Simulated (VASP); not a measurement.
# Settings for YN: energy along a vibration (SMASS = -2)

YN, Fm-3m (no. 225), atoms displaced along the mode, 2 atoms in the cell. PBEsol, energy along a line of displacements; PAW potentials Y_sv, N (PBE set). VASP 6.6.1.

Wanted: harmonic frequency within 1 %.

Space group without the displacement: Fm-3m (no. 225); Mode: optical mode at Gamma along [111].

POSCAR of the starting run:
```
YN
1.0
    0.0000000000      2.4385000000      2.4385000000
    2.4385000000      0.0000000000      2.4385000000
    2.4385000000      2.4385000000      0.0000000000
Y N
1 1
Direct
   -0.0012889978     -0.0012889978     -0.0012889978
    0.5081815828      0.5081815828      0.5081815828

    0.0015716105   0.0015716105   0.0015716105
   -0.0099753948  -0.0099753948  -0.0099753948
```

The series start from k mesh: 5 × 5 × 5; Cutoff (eV): 520; Step along the mode (Å): 0.02; Extrapolation between steps (IWAVPR): 11. Each series keeps the choices made before it, and each single choice may use up half of a tolerance.

## k mesh

| k mesh | Harmonic frequency (THz) | Time (s) |
|---|---|---|
| 3 × 3 × 3 | -14.62 | 62 |
| 4 × 4 × 4 | -10.62 | 88 |
| 5 × 5 × 5 | -5.78 | 93 |
| 7 × 7 × 7 | 2.501 | 243 |
| 8 × 8 × 8 (reference) | 3.726 | 279 |

Chosen: 8 × 8 × 8; the next looser run is off by more than half of the tolerance, so convergence isn't shown beyond this value.

## Cutoff (eV)

| Cutoff (eV) | Harmonic frequency (THz) | Time (s) |
|---|---|---|
| 280 | 2.089 | 102 |
| 340 | 3.804 | 133 |
| 400 | 3.805 | 113 |
| 460 | 3.757 | 131 |
| 520 | 3.726 | 279 |
| 600 (reference) | 3.742 | 308 |

Chosen: 460, the loosest value from which every tighter one stays within half of the tolerance.

## Step along the mode (Å)

| Step along the mode (Å) | Harmonic frequency (THz) | Time (s) |
|---|---|---|
| 0.08 | 5.81 | 156 |
| 0.04 | 4.613 | 176 |
| 0.02 | 3.757 | 131 |
| 0.01 (reference) | 3.455 | 134 |

Chosen: 0.01; the next looser run is off by more than half of the tolerance, so convergence isn't shown beyond this value.

## Extrapolation between steps (IWAVPR)

| Extrapolation between steps (IWAVPR) | Harmonic frequency (THz) | Time (s) |
|---|---|---|
| 11 | 3.455 | 134 |
| 12 | 3.455 | 89 |
| 0 | 3.455 | 128 |

Chosen: 12, the fastest of those that stay within half of the tolerance.

## All choices together

| Input | Harmonic frequency (THz) | Time (s) |
|---|---|---|
| defaults on a coarse mesh (naive) | -7.558 | 10 |
| chosen settings | 3.455 | 89 |
| reference settings throughout | 3.45 | 245 |

The chosen settings stay within the tolerance of the reference run, but the reference itself isn't shown to be converged in: k mesh, Step along the mode (Å).

## The input

INCAR:
```
SYSTEM = YN
GGA = PS
PREC = Accurate
ENCUT = 460
EDIFF = 1E-7
ALGO = Normal
LREAL = .False.
LASPH = .True.
ISMEAR = 0
SIGMA = 0.03
ISYM = 0
LWAVE = .False.
LCHARG = .False.
IBRION = 0
SMASS = -2
POTIM = 1
NSW = 9
NELMIN = 4
IWAVPR = 12
KPAR = 2
```

KPOINTS:
```
Automatic mesh
0
Gamma
  8 8 8
  0 0 0
```

POSCAR:
```
YN
1.0
    0.0000000000      2.4385000000      2.4385000000
    2.4385000000      0.0000000000      2.4385000000
    2.4385000000      2.4385000000      0.0000000000
Y N
1 1
Direct
   -0.0006444989     -0.0006444989     -0.0006444989
    0.5040907914      0.5040907914      0.5040907914

    0.0007858053   0.0007858053   0.0007858053
   -0.0049876974  -0.0049876974  -0.0049876974
```

Commands:
```
cat potpaw_PBE.64/Y_sv/POTCAR potpaw_PBE.64/N/POTCAR > POTCAR
mpirun -np 2 vasp_std > vasp.out
```

The chosen input took VASP 6.6.1 89 s on 2 cores (Intel Xeon Platinum 8375C @ 2.90GHz (Ice Lake)), a shared host.

## An input that fails: POTIM multiplies the typed steps tenfold

It runs to its end, but against the starting run it is off by 1505 % in the harmonic frequency.

Changed tags against the starting input:
```
- POTIM = 1
+ POTIM = 10
```
